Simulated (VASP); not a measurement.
A run of VASP 6.6.1 is set up as follows.

Contents of INCAR:

```
PREC = Accurate
ENCUT = 500
EDIFF = 1E-7
ISMEAR = -1
SIGMA = 0.05
LREAL = F
LASPH = T
NELM = 120
ALGO = Normal
ISIF = 3
LWAVE = F
LCHARG = F
GGA = PS
IBRION = 2
NSW = 80
EDIFFG = -0.02
PSTRESS = 200.0
GGA_COMPAT = F
NELMIN = 4
```

File KPOINTS:

```
Automatic mesh
0
Gamma
  12 12 12
```

File POSCAR:

```
MoPt2
1.0
   -1.3740000000      1.9575000000      4.1190000000
    1.3740000000     -1.9575000000      4.1190000000
    1.3740000000      1.9575000000     -4.1190000000
Pt Mo
2 1
Direct
    0.3530000000      0.3530000000      0.0000000000
    0.6470000000      0.6470000000      0.0000000000
    0.0000000000      0.0000000000      0.0000000000
```

Potentials or basis: VASP PAW PBE potentials, release 64 (Pt, Mo_sv).

Launch:

```bash
$ cat potpaw_PBE.64/Pt/POTCAR potpaw_PBE.64/Mo_sv/POTCAR > POTCAR
$ mpirun -np 1 vasp_std > vasp.out
```

Estimate the relaxed volume.

14.05 Å³/atom.

Estimate the band gap on the k mesh.

zero (bands 17 and 18 overlap by 2.33 eV).

What does it give for the relaxed cell?

a = 4.686 Å, b = 4.686 Å, c = 4.686 Å, α = 146.56°, β = 131.42°, γ = 60.26°.

The path:
```csv
step,energy change (eV),largest force (eV/Å),pressure (GPa),volume (Å³)
1,0.0000,4.9190,11.33,44.31
2,0.9859,2.7762,61.49,39.24
3,-0.3558,0.6920,21.51,42.13
4,-0.4516,0.4525,18.06,42.37
5,-0.4617,0.0625,18.54,42.30
6,-0.3792,0.0312,24.72,41.67
7,-0.4319,0.0256,21.01,42.04
8,-0.4529,0.0347,19.45,42.20
9,-0.4473,0.0158,19.92,42.15
10,-0.4444,0.0068,20.12,42.13
11,-0.4455,0.0016,20.05,42.14
```

Caveat: the cell is relaxed towards a set pressure, so the run minimises the enthalpy, not the energy; the PAW data sets were made with another functional, which shifts forces and pressure a little; spin-orbit coupling is left out, which moves the levels of the heavy elements.

Cost: the PBEsol cell relaxation behind this (3 atoms in its input) took 29 min on one MPI rank of AMD EPYC 9R45 (Zen 5). The host was shared with other jobs, which can slow a run.
